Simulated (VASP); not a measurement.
A run of VASP 6.6.1 is set up as follows.

The input INCAR:

```
SYSTEM = Li16S7Cl
PREC = Accurate
ENCUT = 520
EDIFF = 1E-6
ISMEAR = -1
SIGMA = 0.01
LREAL = Auto
LASPH = .TRUE.
NELM = 60
ALGO = Fast
ISIF = 2
LWAVE = .FALSE.
LCHARG = .TRUE.
GGA = PE
LELF = .TRUE.
LVHAR = .TRUE.
NELECT = 96.0
NBANDS = 66
```

KPOINTS

```
Automatic mesh
0
G
  3 3 3
  0 0 0
```

The input POSCAR:

```
Li16S7Cl
1.0
    0.0000000000      5.6703356858      5.6703356858
    5.6703356858      0.0000000000      5.6703356858
    5.6703356858      5.6703356858      0.0000000000
Li Cl S
16 1 7
Direct
    0.3775130434      0.3775130434      0.3775130434
    0.3775130434      0.3775130434      0.8674608698
    0.3775130434      0.8674608698      0.3775130434
    0.3979299118      0.8673566961      0.8673566961
    0.8674608698      0.3775130434      0.3775130434
    0.8673566961      0.3979299118      0.8673566961
    0.8673566961      0.8673566961      0.3979299118
    0.8673566961      0.8673566961      0.8673566961
    0.1326433039      0.1326433039      0.1326433039
    0.1326433039      0.1326433039      0.6020700882
    0.1326433039      0.6020700882      0.1326433039
    0.1325391302      0.6224869566      0.6224869566
    0.6020700882      0.1326433039      0.1326433039
    0.6224869566      0.1325391302      0.6224869566
    0.6224869566      0.6224869566      0.1325391302
    0.6224869566      0.6224869566      0.6224869566
    0.0000000000      0.0000000000      0.0000000000
    0.0000000000      0.0000000000      0.5000000000
    0.0000000000      0.5000000000      0.0000000000
    0.0000000000      0.5000000000      0.5000000000
    0.5000000000      0.0000000000      0.0000000000
    0.5000000000      0.0000000000      0.5000000000
    0.5000000000      0.5000000000      0.0000000000
    0.5000000000      0.5000000000      0.5000000000
```

Potentials or basis: VASP PAW PBE potentials, release 64 (Li_sv, Cl, S).

The run is started by

```bash
$ cat potpaw_PBE.64/Li_sv/POTCAR potpaw_PBE.64/Cl/POTCAR potpaw_PBE.64/S/POTCAR > POTCAR
$ mpirun -np 1 vasp_std > vasp.out
```

Question: Predict the largest force.

Answer: 0.039 eV/Å.

Question: Estimate the band gap on the k mesh.

Answer: 3.12 eV, direct.

Forces in eV/Å, atoms in the order of the input:
```
Li  -0.022 -0.022 -0.022
Li   0.022  0.022 -0.022
Li   0.022 -0.022  0.022
Li  -0.001  0.001  0.001
Li  -0.022  0.022  0.022
Li   0.001 -0.001  0.001
Li   0.001  0.001 -0.001
Li  -0.001 -0.001 -0.001
Li   0.001  0.001  0.001
Li  -0.001 -0.001  0.001
Li  -0.001  0.001 -0.001
Li   0.022 -0.022 -0.022
Li   0.001 -0.001 -0.001
Li  -0.022  0.022 -0.022
Li  -0.022 -0.022  0.022
Li   0.022  0.022  0.022
Cl   0.000  0.000  0.000
S    0.000  0.000  0.000
S    0.000  0.000  0.000
S    0.000  0.000  0.000
S    0.000  0.000  0.000
S    0.000  0.000  0.000
S    0.000  0.000  0.000
S    0.000  0.000  0.000
```

Caveat: the cell carries a net charge on a neutralising background, which shifts energy and pressure; the cell is charged against a uniform background, so pressure and absolute levels hang on convention.

Timing: the PBE single point behind this (24 atoms in its input) took 3.8 min (wall time) on one MPI rank of AMD EPYC 9R45 (Zen 5). The host was shared, so the time is rough.
